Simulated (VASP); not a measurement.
# CdGa15N15 (a cell with a defect) in VASP: settings compared, part 2 of 3

VASP 6.6.1.

## Step 4: Single point, PBE

The input, INCAR:

```
SYSTEM = CdGa15N15
  PREC = Accurate
  ENCUT = 520
  EDIFF = 1E-7
  ISMEAR = 0
  SIGMA = 0.01
  LREAL = Auto
  LASPH = .TRUE.
  NELM = 80
  ALGO = Normal
  ISIF = 2
  LWAVE = .FALSE.
  LCHARG = .TRUE.
  GGA = PE
  LELF = .TRUE.
  LVHAR = .TRUE.
  NBANDS = 162
```

The input, KPOINTS:

```
Automatic mesh
0
Gamma
  1 1 1
  0.25 0.25 0.25
```

The input, POSCAR:

```
CdGa15N15
1.0
    6.4372426918      0.0000000000      0.0000000000
   -3.2186213459      5.5748157015      0.0000000000
    0.0000000000      0.0000000000     10.4870679887
Ga N Cd
15 15 1
Direct
    0.3427382522      0.1704378135      0.2462929482
    0.1585771187      0.3367616365      0.5010164433
    0.3333226515      0.1673158669      0.7530282969
    0.1673616601      0.3369525051      0.9992609375
    0.3417231184      0.6699291189      0.2487886445
    0.1572502219      0.8165385619      0.5023724012
    0.3369283251      0.6680053882      0.7492884525
    0.1674454419      0.8364857131      0.9997056439
    0.8412081983      0.1662334449      0.2490875410
    0.8297201128      0.1676483999      0.7488783394
    0.6685714596      0.3375190764      0.9981153581
    0.8410393668      0.6726198662      0.2509950263
    0.6785395388      0.8379560821      0.4989733904
    0.8304798942      0.6636577590      0.7492955024
    0.6682652757      0.8370269903      0.9989403484
    0.1753116265      0.3373818898      0.1885349714
    0.3327589794      0.1691062381      0.9412702824
    0.1650755052      0.3329266333      0.6887767180
    0.3418533509      0.6694660458      0.4378722733
    0.1741579810      0.8368097057      0.1892587125
    0.3344376563      0.6699399259      0.9380750370
    0.1667904743      0.8346029097      0.6893864470
    0.8428446590      0.1616586609      0.4336830066
    0.6762020866      0.3375717574      0.1884758118
    0.8352692301      0.1698183787      0.9389372056
    0.6618652936      0.3324199661      0.6967702890
    0.8443014745      0.6831433126      0.4336333907
    0.6714362787      0.8349831483      0.1861718612
    0.8355373503      0.6709683948      0.9392919109
    0.6682776827      0.8348728930      0.6882756339
    0.5859092371      0.2910712505      0.4861296062
```

On the command line:

```bash
> cat potpaw_PBE.64/Ga_d/POTCAR potpaw_PBE.64/N/POTCAR potpaw_PBE.64/Cd/POTCAR > POTCAR
> mpirun -np 1 vasp_std > vasp.out
```

It took 8.2 min on 1 thread of Intel Xeon 6975P-C (Granite Rapids), shared host; peak memory 0.57 GiB.

The run converged. Its results:

| Quantity | Value |
| --- | --- |
| Free energy | -183.2726 eV |
| Pressure | 0.9 GPa |
| Largest force | 0.236 eV/Å |
| Band gap on the k mesh | 2.28 eV |

Forces on the atoms (eV/Å):
```
Ga  -0.060  0.026  0.048
Ga   0.025  0.070  0.015
Ga  -0.046  0.049  0.000
Ga   0.054 -0.030 -0.008
Ga  -0.062  0.034  0.084
Ga   0.114  0.015 -0.019
Ga  -0.062  0.042 -0.010
Ga   0.049 -0.028 -0.007
Ga  -0.051  0.046  0.081
Ga  -0.074  0.030  0.009
Ga   0.068 -0.041  0.030
Ga  -0.048  0.000 -0.231
Ga  -0.182  0.084  0.024
Ga  -0.052  0.017  0.016
Ga   0.060 -0.024 -0.005
N   -0.023 -0.058  0.052
N   -0.006 -0.020 -0.013
N    0.083  0.011  0.000
N   -0.091  0.010  0.023
N    0.026  0.004  0.004
N   -0.002 -0.011 -0.011
N    0.028 -0.078 -0.038
N    0.150 -0.081 -0.075
N    0.029  0.043 -0.067
N    0.009 -0.003  0.020
N    0.033 -0.051  0.079
N    0.083 -0.061  0.094
N    0.028 -0.004  0.015
N    0.011  0.013 -0.029
N    0.037 -0.029  0.013
Cd  -0.128  0.026 -0.094
```

Stress tensor (GPa, compression positive):
```
-0.42 -0.64 -0.78
-0.64  0.41 -0.37
-0.78 -0.37  2.61
```

Levels at points of the mesh, in eV from the valence-band top:
| k point | band 137 | band 138 | band 139 | band 140 | band 141 | band 142 | band 143 | band 144 | band 145 | band 146 |
| --- | --- | --- | --- | --- | --- | --- | --- | --- | --- | --- |
| (0.25, 0.25, 0.25) | -1.16 | -1.00 | -0.65 | -0.34 | -0.03 | 2.51 | 2.82 | 3.57 | 4.32 | 4.73 |

Caveat: the k points lie up to 1.13 Å⁻¹ apart.

## Step 5: Single point, PBE

The input, INCAR:

```
SYSTEM = CdGa15N15
PREC = Accurate
ENCUT = 520
EDIFF = 1E-6
ISMEAR = 0
SIGMA = 0.01
LREAL = Auto
LASPH = .True.
NELM = 60
ALGO = Normal
ISIF = 2
LWAVE = .False.
LCHARG = .True.
GGA = PE
LELF = .True.
LVHAR = .True.
NBANDS = 162
NELECT = 280.0
```

KPOINTS is that of step 4.

The input, POSCAR:

```
CdGa15N15
1.0
    6.4372426918      0.0000000000      0.0000000000
   -3.2186213459      5.5748157015      0.0000000000
    0.0000000000      0.0000000000     10.4870679887
Ga N Cd
15 15 1
Direct
    0.3398794643      0.1684740211      0.2046532336
    0.1388745045      0.3519118927      0.5116091744
    0.3292647299      0.1626286308      0.7561812995
    0.1638599477      0.3385775694      0.9959530772
    0.3407698428      0.6689948910      0.2471440841
    0.1377768504      0.7838582911      0.5118501310
    0.3398372993      0.6675272022      0.7522803432
    0.1633333115      0.8282727383      0.9954823211
    0.8398238132      0.1640098543      0.2451809503
    0.8266374666      0.1604779799      0.7534751512
    0.6721070026      0.3385412715      0.9945572343
    0.8399592676      0.6762346541      0.2442606268
    0.6734691802      0.8409415782      0.5029859650
    0.8271225246      0.6638019131      0.7539073356
    0.6653319452      0.8351450789      0.9997165525
    0.1722198830      0.3385619388      0.1875358958
    0.3307560028      0.1668071932      0.9446279755
    0.1638567385      0.3301176607      0.6906992586
    0.3402589491      0.6687295082      0.4383961861
    0.1711604350      0.8307307960      0.1873680957
    0.3343946706      0.6686333541      0.9373797347
    0.1647919720      0.8305208831      0.6912653516
    0.8463368612      0.1580079085      0.4306758965
    0.6785444586      0.3398041295      0.1898723903
    0.8330475955      0.1668984982      0.9397855543
    0.6581777050      0.3278137731      0.7023508516
    0.8518080747      0.7043017554      0.4283301940
    0.6682399917      0.8345411908      0.1863286587
    0.8325438535      0.6703087777      0.9399834477
    0.6675464671      0.8327680718      0.6884303177
    0.6512400170      0.3327587826      0.4980793137
```

On the command line:

```bash
> cat potpaw_PBE.64/Ga_d/POTCAR potpaw_PBE.64/N/POTCAR potpaw_PBE.64/Cd/POTCAR > POTCAR
> mpirun -np 1 vasp_std > vasp.out
```

It took 9.4 min on 1 thread of Intel Xeon 6975P-C (Granite Rapids), shared host; peak memory 0.57 GiB.

It converged, with:

| Quantity | Value |
| --- | --- |
| Free energy | -193.8267 eV |
| Largest force | 0.267 eV/Å |

Forces in eV/Å, atoms in the order of the input:
```
Ga  -0.004  0.001 -0.010
Ga  -0.099  0.022  0.008
Ga  -0.022  0.056  0.010
Ga   0.037 -0.030 -0.036
Ga  -0.054  0.038  0.021
Ga  -0.011  0.026 -0.025
Ga  -0.042  0.038  0.014
Ga   0.071 -0.010 -0.002
Ga  -0.027  0.032  0.039
Ga  -0.078  0.025  0.039
Ga   0.046 -0.062 -0.044
Ga  -0.039  0.032 -0.001
Ga   0.038 -0.032 -0.024
Ga  -0.079 -0.019 -0.016
Ga   0.031  0.004  0.002
N   -0.076 -0.009  0.047
N    0.001 -0.008 -0.023
N    0.068  0.022 -0.003
N    0.006  0.094 -0.027
N    0.064  0.043 -0.026
N    0.007 -0.017  0.015
N    0.000 -0.037 -0.085
N    0.184 -0.146 -0.127
N   -0.029 -0.066  0.008
N    0.017 -0.009  0.030
N   -0.021  0.038  0.117
N    0.071 -0.022  0.144
N   -0.009  0.020 -0.017
N    0.026  0.000  0.013
N    0.001 -0.029  0.041
Cd  -0.077  0.005 -0.080
```

Levels at points of the mesh, in eV from the Fermi level:
| k point | band 136 | band 137 | band 138 | band 139 | band 140 | band 141 | band 142 | band 143 | band 144 | band 145 |
| --- | --- | --- | --- | --- | --- | --- | --- | --- | --- | --- |
| (0.25, 0.25, 0.25) | -0.79 | -0.67 | -0.48 | -0.26 | -0.07 | 1.42 | 3.50 | 3.89 | 4.06 | 4.30 |

Caveat: the k points lie up to 1.13 Å⁻¹ apart; the cell carries a net charge on a neutralising background, which shifts energy and pressure; the cell is charged against a uniform background, so pressure and absolute levels hang on convention.

## Step 6: Single point, r2SCAN

The input, POSCAR:

```
CdGa15N15
1.0
    6.4372426918      0.0000000000      0.0000000000
   -3.2186213459      5.5748157015      0.0000000000
    0.0000000000      0.0000000000     10.4870679887
Ga N Cd
15 15 1
Direct
    0.3427382522      0.1704378135      0.2462929482
    0.1585771187      0.3367616365      0.5010164433
    0.3333226515      0.1673158669      0.7530282969
    0.1673616601      0.3369525051      0.9992609375
    0.3417231184      0.6699291189      0.2487886445
    0.1572502219      0.8165385619      0.5023724012
    0.3369283251      0.6680053882      0.7492884525
    0.1674454419      0.8364857131      0.9997056439
    0.8412081983      0.1662334449      0.2490875410
    0.8297201128      0.1676483999      0.7488783394
    0.6685714596      0.3375190764      0.9981153581
    0.8410393668      0.6726198662      0.2509950263
    0.6785395388      0.8379560821      0.4989733904
    0.8304798942      0.6636577590      0.7492955024
    0.6682652757      0.8370269903      0.9989403484
    0.1753116265      0.3373818898      0.1885349714
    0.3327589794      0.1691062381      0.9412702824
    0.1650755052      0.3329266333      0.6887767180
    0.3418533509      0.6694660458      0.4378722733
    0.1741579810      0.8368097057      0.1892587125
    0.3344376563      0.6699399259      0.9380750370
    0.1667904743      0.8346029097      0.6893864470
    0.8428446590      0.1616586609      0.4336830066
    0.6762020866      0.3375717574      0.1884758118
    0.8352692301      0.1698183787      0.9389372056
    0.6618652936      0.3324199661      0.6967702890
    0.8443014745      0.6831433126      0.4336333907
    0.6714362787      0.8349831483      0.1861718612
    0.8355373503      0.6709683948      0.9392919109
    0.6682776827      0.8348728930      0.6882756339
    0.5859092371      0.2910712505      0.4861296062
```

The input, INCAR.step1:

```
ALGO = Normal ; EDIFF = 1E-4
ENCUT = 520 ; GGA = PE
ISMEAR = -1 ; LASPH = T
LCHARG = F ; LREAL = Auto
LWAVE = T ; NBANDS = 162
NELM = 100 ; PREC = Accurate
SIGMA = 0.01
```

The input, INCAR.step2:

```
ALGO = Normal ; EDIFF = 1E-6
ENCUT = 520 ; ISIF = 2
ISMEAR = -1 ; ISTART = 1
LASPH = T ; LCHARG = T
LELF = T ; LMIXTAU = T
LREAL = Auto ; LVHAR = T
LWAVE = F ; METAGGA = R2SCAN
NBANDS = 162 ; NELM = 100
PREC = Accurate ; SIGMA = 0.01
```

KPOINTS is that of step 5.

Potentials or basis: VASP PAW PBE potentials, release 64 (Ga_d, N, Cd).

On the command line:

```bash
> cat potpaw_PBE.64/Ga_d/POTCAR potpaw_PBE.64/N/POTCAR potpaw_PBE.64/Cd/POTCAR > POTCAR
> cp INCAR.step1 INCAR
> mpirun -np 1 vasp_std > vasp.out
> cp INCAR.step2 INCAR
> mpirun -np 1 vasp_std > vasp.out
```

OUTCAR:

```text
EDIFF = 1E-6
   ENCUT = 520
   ISIF = 2
   ISMEAR = -1
   ISTART = 1
   LASPH = T
   LREAL = Auto
   METAGGA = R2SCAN
   NELM = 100
   PREC = Accurate

 ion  position               nearest neighbor table
   1  0.343  0.170  0.246-  20 1.95  24 1.96  16 1.96  31 2.86
   2  0.159  0.337  0.501-  23 1.90  18 1.97  19 1.97  31 2.91
   3  0.333  0.167  0.753-  26 1.92  22 1.97  17 1.97  18 1.98  31 3.13
   4  0.167  0.337  0.999-  17 1.95  25 1.96  21 1.96  16 1.99
   5  0.342  0.670  0.249-  28 1.95  16 1.96  20 1.97  19 1.98
   6  0.157  0.817  0.502-  27 1.89  22 1.96  19 1.97  31 2.92
   7  0.337  0.668  0.749-  30 1.95  18 1.97  22 1.98  21 1.98
   8  0.167  0.836  1.000-  17 1.95  29 1.96  21 1.97  20 1.99
   9  0.841  0.166  0.249-  23 1.94  28 1.96  16 1.97  24 1.98  31 3.29
  10  0.830  0.168  0.749-  26 1.93  30 1.96  18 1.97  25 1.99
  11  0.669  0.338  0.998-  29 1.96  17 1.96  25 1.96  24 2.00
  12  0.841  0.673  0.251-  27 1.92  20 1.97  28 1.97  24 1.98  31 3.28
  13  0.679  0.838  0.499-  27 1.91  23 1.93  19 1.98  30 1.99  31 3.26  31 3.27
  14  0.830  0.664  0.749-  26 1.93  30 1.97  22 1.98  29 1.99
  15  0.668  0.837  0.999-  25 1.96  29 1.96  28 1.96  21 1.97
  16  0.175  0.337  0.189-   5 1.96   1 1.96   9 1.97   4 1.99
  17  0.333  0.169  0.941-   8 1.95   4 1.95  11 1.96   3 1.97
[... 251 lines left out ...]
      5     -11.2972      2.00000
      6     -11.2465      2.00000
[... 925 lines left out ...]
    152      10.8303      0.00000
    153      10.9806      0.00000
 [bands above 153 left out]

------------------------ aborting loop because EDIFF is reached ----------------------------------------

  FORCE on cell =-STRESS in cart. coord.  units (eV):
  Direction    XX          YY          ZZ          XY          YZ          ZX
  --------------------------------------------------------------------------------------
  -------------------------------------------------------------------------------------
  Total      -12.5993529    -10.4692730     -5.4417110     -1.6976895     -0.9475811     -1.9963979
  in kB      -53.6382183    -44.5699993    -23.1665613     -7.2274379     -4.0340614     -8.4991052
  external PRESSURE =     -40.4582596 kB  Pullay stress =       0.0000000 kB

 VOLUME and BASIS-vectors are now :
 -----------------------------------------------------------------------------
  energy-cutoff  :      520.00
  volume of cell :      376.34
      direct lattice vectors                 reciprocal lattice vectors
     6.437242692  0.000000000  0.000000000     0.155346015  0.089689064  0.000000000
    -3.218621346  5.574815702  0.000000000     0.000000000  0.179378127  0.000000000
     0.000000000  0.000000000 10.487067989     0.000000000  0.000000000  0.095355537

 POSITION                                       TOTAL-FORCE (eV/Angst)
 -----------------------------------------------------------------------------------
      1.65771      0.95016      2.58289        -0.051717      0.025212     -0.128082
     -0.06311      1.87738      5.25419        -0.104854      0.129730      0.065970
      1.60715      0.93276      7.89706        -0.020775      0.060949      0.004644
     -0.00717      1.87845     10.47932         0.060698     -0.041401      0.006470
      0.04351      3.73473      2.60906        -0.062032      0.032301      0.078907
     -1.61587      4.55205      5.26841         0.104711     -0.145269      0.009445
[... 23 lines left out ...]
      1.61473      4.65426      7.21799         0.029143     -0.032407      0.013242
      2.83479      1.62267      5.09807        -0.113569      0.041072     -0.102648
 -----------------------------------------------------------------------------------
    total drift:                                0.050280     -0.096977      0.084508

  FREE ENERGIE OF THE ION-ELECTRON SYSTEM (eV)
  ---------------------------------------------------
  free  energy   TOTEN  =      -348.5444550509 eV

  energy  without entropy=     -348.5444550509  energy(sigma->0) =     -348.54445505
```

Wall time 21 min (1 thread of Intel Xeon 6975P-C (Granite Rapids), shared host); peak memory 0.62 GiB.

What came out:

```
Free energy            : -348.5445 eV
Pressure               : -4.0 GPa
Largest force          : 0.294 eV/Å
Band gap on the k mesh : 2.56 eV
```

Forces in eV/Å, atoms in the order of the input:
```
Ga  -0.052  0.025 -0.128
Ga  -0.105  0.130  0.066
Ga  -0.021  0.061  0.005
Ga   0.061 -0.041  0.006
Ga  -0.062  0.032  0.079
Ga   0.105 -0.145  0.009
Ga  -0.079  0.044  0.008
Ga   0.050 -0.035  0.010
Ga  -0.041  0.055  0.084
Ga  -0.081  0.043  0.029
Ga   0.075 -0.057  0.023
Ga  -0.046  0.018 -0.225
Ga  -0.163  0.098  0.016
Ga  -0.051  0.013  0.040
Ga   0.068 -0.035 -0.006
N   -0.016 -0.063  0.048
N   -0.006 -0.018 -0.026
N    0.093  0.023 -0.019
N   -0.125 -0.002  0.036
N    0.027  0.024  0.000
N   -0.004 -0.011 -0.014
N    0.037 -0.080 -0.066
N    0.249 -0.117 -0.102
N    0.002  0.033 -0.056
N    0.007 -0.001  0.023
N    0.028 -0.054  0.181
N    0.100  0.036  0.079
N    0.024  0.002  0.017
N    0.011  0.013 -0.027
N    0.029 -0.032  0.013
Cd  -0.114  0.041 -0.103
```

Stress tensor (GPa, compression positive):
```
-5.36 -0.72 -0.85
-0.72 -4.46 -0.40
-0.85 -0.40 -2.32
```

Levels at points of the mesh, in eV from the valence-band top:
```tsv
k point	band 137	band 138	band 139	band 140	band 141	band 142	band 143	band 144	band 145	band 146
(0.25, 0.25, 0.25)	-1.20	-1.03	-0.68	-0.36	-0.03	2.80	3.12	3.97	4.77	5.20
```

Caveat: the k points lie up to 1.13 Å⁻¹ apart; the PAW data sets were made with another functional, which shifts forces and pressure a little.

(Continued in part 3 of 3.)
